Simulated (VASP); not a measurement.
# NaMgH4SO6F (P2_1/m) in VASP: electric field gradients with r2SCAN

Aim: the electric field gradients of NaMgH4SO6F with r2SCAN.

Program: VASP 6.6.1. These are calculated values, not measurements. Logs are shortened: lines on timing, memory, paths and dates and some standing lists are left out, and cuts for length are marked.

## Step 1: The cell of the first run

Symmetry: P2_1/m, No. 11, monoclinic system. The conventional cell has a = 5.753 Å, b = 7.265 Å, c = 7.272 Å, α = 90.00°, β = 112.45°, γ = 90.00°. Within 3.0 Å of Na (site symmetry m) lie 1 F at 2.26 Å and 5 O at 2.35 to 2.63 Å and 4 H at 2.83 to 2.90 Å. Within 2.7 Å of Mg (site symmetry -1) lie 2 F at 1.96 Å and 4 O at 2.10 to 2.11 Å and 4 H at 2.65 Å. Within 1.3 Å of H (site symmetry 1) lie 1 O at 0.99 Å. H (site symmetry 1) has 1 O at 0.99 Å within 1.3 Å. S (site symmetry m) has 4 O at 1.46 to 1.53 Å within 1.9 Å. Within 2.0 Å of O (site symmetry 1) lie 1 S at 1.50 Å. Within 1.3 Å of O (site symmetry 1) lie 2 H at 0.99 Å. O (site symmetry m) has 1 S at 1.53 Å and 4 H at 1.84 to 1.92 Å within 2.0 Å.

## Step 2: Electric field gradients, r2SCAN

Contents of POSCAR:

```
NaMgH4SO6F
1.0
    5.7526620000      0.0000000000      0.0000000000
    0.0000000000      7.2646570000      0.0000000000
   -2.7766880000      0.0000000000      6.7215310000
Na Mg H S O F
2 2 8 2 12 2
Direct
    0.3646170000      0.2500000000      0.8010190000
    0.6353830000      0.7500000000      0.1989810000
    0.0000000000      0.0000000000      0.0000000000
    0.0000000000      0.5000000000      0.0000000000
    0.5712070000      0.5683460000      0.6987260000
    0.5712070000      0.9316540000      0.6987260000
    0.7053750000      0.0953910000      0.6333900000
    0.7053750000      0.4046090000      0.6333900000
    0.2946250000      0.5953910000      0.3666100000
    0.2946250000      0.9046090000      0.3666100000
    0.4287930000      0.0683460000      0.3012740000
    0.4287930000      0.4316540000      0.3012740000
    0.1454210000      0.7500000000      0.6910040000
    0.8545790000      0.2500000000      0.3089960000
    0.1969950000      0.5827500000      0.8212210000
    0.1969950000      0.9172500000      0.8212210000
    0.6716270000      0.0454040000      0.7468290000
    0.6716270000      0.4545960000      0.7468290000
    0.3360880000      0.7500000000      0.5919330000
    0.1106360000      0.2500000000      0.4593100000
    0.8893640000      0.7500000000      0.5406900000
    0.6639120000      0.2500000000      0.4080670000
    0.3283730000      0.9545960000      0.2531710000
    0.3283730000      0.5454040000      0.2531710000
    0.8030050000      0.0827500000      0.1787790000
    0.8030050000      0.4172500000      0.1787790000
    0.1177670000      0.2500000000      0.9787750000
    0.8822330000      0.7500000000      0.0212250000
```

Contents of INCAR.step1:

```
SYSTEM = NaMgH4SO6F
PREC = Accurate
ENCUT = 520
ISMEAR = -1
SIGMA = 0.02
LREAL = Auto
LASPH = .True.
NELM = 100
NBANDS = 82
GGA = PE
ALGO = Normal
EDIFF = 1E-4
LWAVE = .True.
LCHARG = .False.
```

Contents of INCAR.step2:

```
SYSTEM = NaMgH4SO6F
PREC = Accurate
ENCUT = 520
EDIFF = 1E-8
ISMEAR = -1
SIGMA = 0.02
LREAL = Auto
LASPH = .True.
NELM = 100
ALGO = Normal
ISIF = 2
LWAVE = .False.
LCHARG = .False.
METAGGA = R2SCAN
LMIXTAU = .True.
LEFG = .True.
NBANDS = 82
ISTART = 1
```

Contents of KPOINTS:

```
Automatic mesh
0
Gamma
  4 3 3
  0 0 0
```

Potentials or basis: VASP PAW PBE potentials, release 64 (Na_pv, Mg, H, S, O, F).

The run is started by

```console
$ cat potpaw_PBE.64/Na_pv/POTCAR potpaw_PBE.64/Mg/POTCAR potpaw_PBE.64/H/POTCAR potpaw_PBE.64/S/POTCAR potpaw_PBE.64/O/POTCAR potpaw_PBE.64/F/POTCAR > POTCAR
$ cp INCAR.step1 INCAR
$ mpirun -np 1 vasp_std > vasp.out
$ cp INCAR.step2 INCAR
$ mpirun -np 1 vasp_std > vasp.out
```

OUTCAR:

```text
SYSTEM = NaMgH4SO6F
   PREC = Accurate
   ENCUT = 520
   EDIFF = 1E-8
   ISMEAR = -1
   LREAL = Auto
   LASPH = .True.
   NELM = 100
   ISIF = 2
   METAGGA = R2SCAN
   ISTART = 1

 ion  position               nearest neighbor table
   1  0.365  0.250  0.801-  27 2.26  20 2.35
   2  0.635  0.750  0.199-  28 2.26  21 2.35
   3  0.000  0.000  0.000-  27 1.96  28 1.96  17 2.10  23 2.10  16 2.11  25 2.11   4 3.63   4 3.63

   4  0.000  0.500  0.000-  27 1.96  28 1.96  18 2.10  24 2.10  15 2.11  26 2.11   3 3.63   3 3.63

   5  0.571  0.568  0.699-  18 0.99
   6  0.571  0.932  0.699-  17 0.99
   7  0.705  0.095  0.633-  17 0.99
   8  0.705  0.405  0.633-  18 0.99
   9  0.295  0.595  0.367-  24 0.99
  10  0.295  0.905  0.367-  23 0.99
  11  0.429  0.068  0.301-  23 0.99
  12  0.429  0.432  0.301-  24 0.99
  13  0.145  0.750  0.691-  21 1.46  16 1.50  15 1.50  19 1.53
  14  0.855  0.250  0.309-  20 1.46  25 1.50  26 1.50  22 1.53
  15  0.197  0.583  0.821-  13 1.50   4 2.11
  16  0.197  0.917  0.821-  13 1.50   3 2.11
  17  0.672  0.045  0.747-   7 0.99   6 0.99   3 2.10
  18  0.672  0.455  0.747-   8 0.99   5 0.99   4 2.10
  19  0.336  0.750  0.592-  13 1.53
  20  0.111  0.250  0.459-  14 1.46   1 2.35
  21  0.889  0.750  0.541-  13 1.46   2 2.35
  22  0.664  0.250  0.408-  14 1.53
  23  0.328  0.955  0.253-  10 0.99  11 0.99   3 2.10
  24  0.328  0.545  0.253-   9 0.99  12 0.99   4 2.10
  25  0.803  0.083  0.179-  14 1.50   3 2.11
  26  0.803  0.417  0.179-  14 1.50   4 2.11
  27  0.118  0.250  0.979-   3 1.96   4 1.96   1 2.26
  28  0.882  0.750  0.021-   3 1.96   4 1.96   2 2.26

  LATTYP: Found a simple monoclinic cell.
 ALAT       =     5.7526620000
 B/A-ratio  =     1.2628339715
 C/A-ratio  =     1.2641939818
 COS(beta)  =    -0.3818075458

  Lattice vectors:

 A1 = (   5.7526620000,   0.0000000000,   0.0000000000)
 A2 = (   0.0000000000,   7.2646570000,   0.0000000000)
 A3 = (  -2.7766880000,   0.0000000000,   6.7215310000)

Analysis of symmetry for initial positions (statically):
=====================================================================
 Subroutine PRICEL returns:
 Original cell was already a primitive cell.

 Routine SETGRP: Setting up the symmetry group for a
 simple monoclinic supercell.

 Subroutine GETGRP returns: Found  4 space group operations
 (whereof  2 operations were pure point group operations)
 out of a pool of  4 trial point group operations.

The static configuration has the point symmetry S_2 .
 The point group associated with its full space group is C_2h.

Analysis of symmetry for dynamics (positions and initial velocities):
=====================================================================
 Subroutine PRICEL returns:
 Original cell was already a primitive cell.

 Routine SETGRP: Setting up the symmetry group for a
 simple monoclinic supercell.

 Subroutine GETGRP returns: Found  4 space group operations
 (whereof  2 operations were pure point group operations)
 out of a pool of  4 trial point group operations.

The dynamic configuration has the point symmetry S_2 .
 The point group associated with its full space group is C_2h.

 Subroutine INISYM returns: Found  4 space group operations
 (whereof  2 operations are pure point group operations),
 and found     1 'primitive' translations

----------------------------------------------------------------------------------------

                                     Primitive cell

  volume of cell :     280.9003

  direct lattice vectors                    reciprocal lattice vectors
     5.752662000  0.000000000  0.000000000     0.173832567  0.000000000  0.071810842
     0.000000000  7.264657000  0.000000000     0.000000000  0.137652748  0.000000000
    -2.776688000  0.000000000  6.721531000     0.000000000  0.000000000  0.148775629

  length of vectors
[... 127 lines left out ...]
   IBRION =     -1    ionic relax: 0-MD 1-quasi-New 2-CG
   NFREE  =      0    steps in history (QN), initial steepest desc. (CG)
   ISIF   =      2    stress and relaxation
   ISYM   =      2    0-nonsym 1-usesym 2-fastsym
   POTIM  = 0.5000    time-step for ionic-motion
   TEBEG  =    0.0;   TEEND  =   0.0 temperature during run
   PSTRESS=    0.0 pullay stress
   NELECT =     124.0000    total number of electrons
   NUPDOWN=      -1.0000    fix difference up-down
   EMIN   =  10.00;   EMAX   =-10.00  energy-range for DOS
   EFERMI =   0.00;   METHOD = LEGACY
   ISMEAR =    -1;   SIGMA  =   0.02  broadening in eV -4-tet -1-fermi 0-gaus
   EFERMI_NEDOS =   21; number of points for ismear=-14 and -15
   IALGO  =     38    algorithm
   IMIX   =      4    mixing-type and parameters
     AMIX     =   0.40;   BMIX     =  1.00
     AMIX_MAG =   1.60;   BMIX_MAG =  1.00
  volume/ion in A,a.u.               =      10.03        67.70
  Fermi-wavevector in a.u.,A,eV,Ry     =   1.246516  2.355574 21.140775  1.553803
  Thomas-Fermi vector in A             =   2.380690
   LORBIT       =      0    0 simple, 1 ext, 2 COOP (PROOUT), +10 PAW based schemes
   METAGGA = R2SCAN    functional components
   LHFCALC =     F    Hartree Fock is set to
   AEXX    =    0.0000 exact exchange contribution
   IVDW    =     0    specifies the selected vdW correction
   LEPSILON=     F    determine dielectric tensor
   LRPA    =     F    only Hartree local field effects (RPA)
 non-spin polarized calculation
  energy-cutoff  :      520.00
  volume of cell :      280.90
 maximum number of plane-waves:      7598
 NGX is ok and might be reduce to    48
   NGX = 21   NGY = 27   NGZ = 27

 number of electron     123.9999942 magnetization

 Free energy of the ion-electron system (eV)
  ---------------------------------------------------
  ext. energy  EPLUGINS =         0.00000000
  ---------------------------------------------------
  free energy    TOTEN  =      -188.23728687 eV

  energy without entropy =     -188.23728687  energy(sigma->0) =     -188.23728687

 E-fermi :  -0.0568     XC(G=0):  -9.5974

 val. band max:       -0.5340780607   @ k =   0.0000   0.0000   0.3333
 cond. band min:       5.2006831636   @ k =   0.0000   0.0000   0.0000
 fundamental gap:      5.7347612243
 Fermi energy:        -0.0568062775

 k-point     1 :       0.0000    0.0000    0.0000
  band No.  band energies     occupation
      1     -24.1476      2.00000
      2     -24.1057      2.00000
      3     -22.9972      2.00000
      4     -22.9426      2.00000
      5     -21.7788      2.00000
      6     -21.7750      2.00000
[... 1067 lines left out ...]
     73       9.5554      0.00000
     74       9.7498      0.00000
 [bands above 74 left out]

------------------------ aborting loop because EDIFF is reached ----------------------------------------

  FORCE on cell =-STRESS in cart. coord.  units (eV):
  Direction    XX          YY          ZZ          XY          YZ          ZX
  --------------------------------------------------------------------------------------
  -------------------------------------------------------------------------------------
  Total       -7.2363184     -7.8041237     -7.3360623      0.0000000      0.0000000      0.4062066
  in kB      -41.2739537    -44.5125578    -41.8428653      0.0000000      0.0000000      2.3168899
  external PRESSURE =     -42.5431256 kB  Pullay stress =       0.0000000 kB

 VOLUME and BASIS-vectors are now :
 -----------------------------------------------------------------------------
  energy-cutoff  :      520.00
  volume of cell :      280.90
      direct lattice vectors                 reciprocal lattice vectors
     5.752662000  0.000000000  0.000000000     0.173832567  0.000000000  0.071810842
     0.000000000  7.264657000  0.000000000     0.000000000  0.137652748  0.000000000
    -2.776688000  0.000000000  6.721531000     0.000000000  0.000000000  0.148775629

 POSITION                                       TOTAL-FORCE (eV/Angst)
 -----------------------------------------------------------------------------------
     -0.12666      1.81616      5.38407         0.017923      0.000000     -0.050739
      3.10264      5.44849      1.33746        -0.017923      0.000000      0.050739
      0.00000      0.00000      0.00000        -0.000000      0.000000      0.000000
      0.00000      3.63233      0.00000        -0.000000      0.000000      0.000000
      1.34582      4.12884      4.69651         0.188883     -0.302261      0.064719
      1.34582      6.76815      4.69651         0.188883      0.302261      0.064719
[... 20 lines left out ...]
     -2.04028      1.81616      6.57887        -0.147417      0.000000      0.032779
      5.01625      5.44849      0.14266         0.147417      0.000000     -0.032779
 -----------------------------------------------------------------------------------
    total drift:                               -0.000000      0.000000      0.000000

  FREE ENERGIE OF THE ION-ELECTRON SYSTEM (eV)
  ---------------------------------------------------
  free  energy   TOTEN  =      -188.2372868703 eV

  energy  without entropy=     -188.2372868703  energy(sigma->0) =     -188.23728687

 Electric field gradients (V/A^2)
---------------------------------------------------------------------
 ion       V_xx      V_yy      V_zz      V_xy      V_xz      V_yz
---------------------------------------------------------------------
   1      -7.062     3.356     3.707     0.000     6.190     0.000
   2      -7.062     3.356     3.707     0.000     6.190    -0.000
   3       3.678    -5.218     1.540    -4.467    -1.864     1.095
   4       3.678    -5.218     1.540     4.467    -1.864    -1.095
   5      -7.460    16.938    -9.478   -18.900     5.662   -12.133
   6      -7.460    16.938    -9.478    18.900     5.662    12.133
[... 20 lines left out ...]
  27      -8.309    33.222   -24.913     0.000    -4.279     0.000
  28      -8.309    33.222   -24.913     0.000    -4.279    -0.000
---------------------------------------------------------------------

 Electric field gradients after diagonalization (V/A^2)
 (convention: |V_zz| > |V_xx| > |V_yy|)
----------------------------------------------------------------------
 ion       V_xx      V_yy      V_zz     asymmetry (V_yy - V_xx)/ V_zz
----------------------------------------------------------------------
   1       6.526     3.356    -9.882       0.321
   2       6.526     3.356    -9.882       0.321
   3       6.466     0.618    -7.084       0.825
   4       6.466     0.618    -7.084       0.825
   5     -17.911   -13.674    31.585       0.134
   6     -17.911   -13.674    31.585       0.134
[... 20 lines left out ...]
  27     -25.950    -7.271    33.222       0.562
  28     -25.950    -7.271    33.222       0.562
----------------------------------------------------------------------

           NMR quadrupolar parameters

 Cq : quadrupolar parameter    Cq=e*Q*V_zz/h
 eta: asymmetry parameters     (V_yy - V_xx)/ V_zz
 Q  : nuclear electric quadrupole moment in mb (millibarn)
----------------------------------------------------------------------
 ion       Cq(MHz)       eta       Q (mb)
----------------------------------------------------------------------
   1      -0.024       0.321       1.000
   2      -0.024       0.321       1.000
   3      -0.017       0.825       1.000
   4      -0.017       0.825       1.000
   5       0.076       0.134       1.000
   6       0.076       0.134       1.000
[... 20 lines left out ...]
  27       0.080       0.562       1.000
  28       0.080       0.562       1.000
----------------------------------------------------------------------
```

Wall time 42 min (1 thread of AMD EPYC 7R13 (Zen 3), shared host); peak memory 0.49 GiB.

Results:

```yaml
Free_energy: -188.2373 eV
Pressure: -4.3 GPa
Largest_force: 0.681 eV/Å
Band_gap_on_the_k_mesh: 5.73 eV (least direct gap 5.80 eV)
Largest_electric_field_gradient_by_atom: Na -9.9; Mg -7.1; H +31.6, +34.1 (each value once); S -22.7; O +142.9, -134.8, +141.5, +134.2 (each value once); F +33.2 V/Å²
```

Forces on the atoms (eV/Å):
```
Na   0.018  0.000 -0.051
Na  -0.018  0.000  0.051
Mg   0.000  0.000  0.000
Mg   0.000  0.000  0.000
H    0.189 -0.302  0.065
H    0.189  0.302  0.065
H   -0.244 -0.163  0.203
H   -0.244  0.163  0.203
H    0.244 -0.163 -0.203
H    0.244  0.163 -0.203
H   -0.189 -0.302 -0.065
H   -0.189  0.302 -0.065
S    0.235  0.000  0.071
S   -0.235  0.000 -0.071
O   -0.064  0.480 -0.347
O   -0.064 -0.480 -0.347
O    0.057 -0.229 -0.357
O    0.057  0.229 -0.357
O   -0.613  0.000  0.297
O   -0.434  0.000 -0.371
O    0.434  0.000  0.371
O    0.613  0.000 -0.297
O   -0.057  0.229  0.357
O   -0.057 -0.229  0.357
O    0.064  0.480  0.347
O    0.064 -0.480  0.347
F   -0.147  0.000  0.033
F    0.147  0.000 -0.033
```

Levels at points of the mesh, in eV from the valence-band top:
```
           k point  band 59  band 60  band 61  band 62  band 63  band 64  band 65  band 66
(0.00, 0.00, 0.00)    -0.31    -0.30    -0.20    -0.07     5.73     8.70     8.79     9.23
(0.50, 0.00, 0.00)    -0.42    -0.42    -0.23    -0.03     7.54     7.63     8.98     9.03
```

Electric field gradients, principal values (V/Å²):
| atom | least | middle | greatest (by size) |
| --- | --- | --- | --- |
| 1 Na | 3.356 | 6.526 | -9.882 |
| 2 Na | 3.356 | 6.526 | -9.882 |
| 3 Mg | 0.618 | 6.466 | -7.084 |
| 4 Mg | 0.618 | 6.466 | -7.084 |
| 5 H | -13.674 | -17.911 | 31.585 |
| 6 H | -13.674 | -17.911 | 31.585 |
| 7 H | -14.835 | -19.258 | 34.093 |
| 8 H | -14.835 | -19.258 | 34.093 |
| 9 H | -14.835 | -19.258 | 34.093 |
| 10 H | -14.835 | -19.258 | 34.093 |
| 11 H | -13.674 | -17.911 | 31.585 |
| 12 H | -13.674 | -17.911 | 31.585 |
| 13 S | 7.124 | 15.530 | -22.654 |
| 14 S | 7.124 | 15.530 | -22.654 |
| 15 O | -61.604 | -81.339 | 142.944 |
| 16 O | -61.604 | -81.339 | 142.944 |
| 17 O | 12.157 | 122.627 | -134.784 |
| 18 O | 12.157 | 122.627 | -134.784 |
| 19 O | -68.634 | -72.866 | 141.500 |
| 20 O | -64.009 | -70.191 | 134.201 |
| 21 O | -64.009 | -70.191 | 134.201 |
| 22 O | -68.634 | -72.866 | 141.500 |
| 23 O | 12.157 | 122.627 | -134.784 |
| 24 O | 12.157 | 122.627 | -134.784 |
| 25 O | -61.604 | -81.339 | 142.944 |
| 26 O | -61.604 | -81.339 | 142.944 |
| 27 F | -7.271 | -25.950 | 33.222 |
| 28 F | -7.271 | -25.950 | 33.222 |

Caveat: the cell stands under tension; without QUAD_EFG the Cq values of the log hold for a quadrupole moment of 1 mb, not for the nuclei; the PAW data sets were made with another functional, which shifts forces and pressure a little.
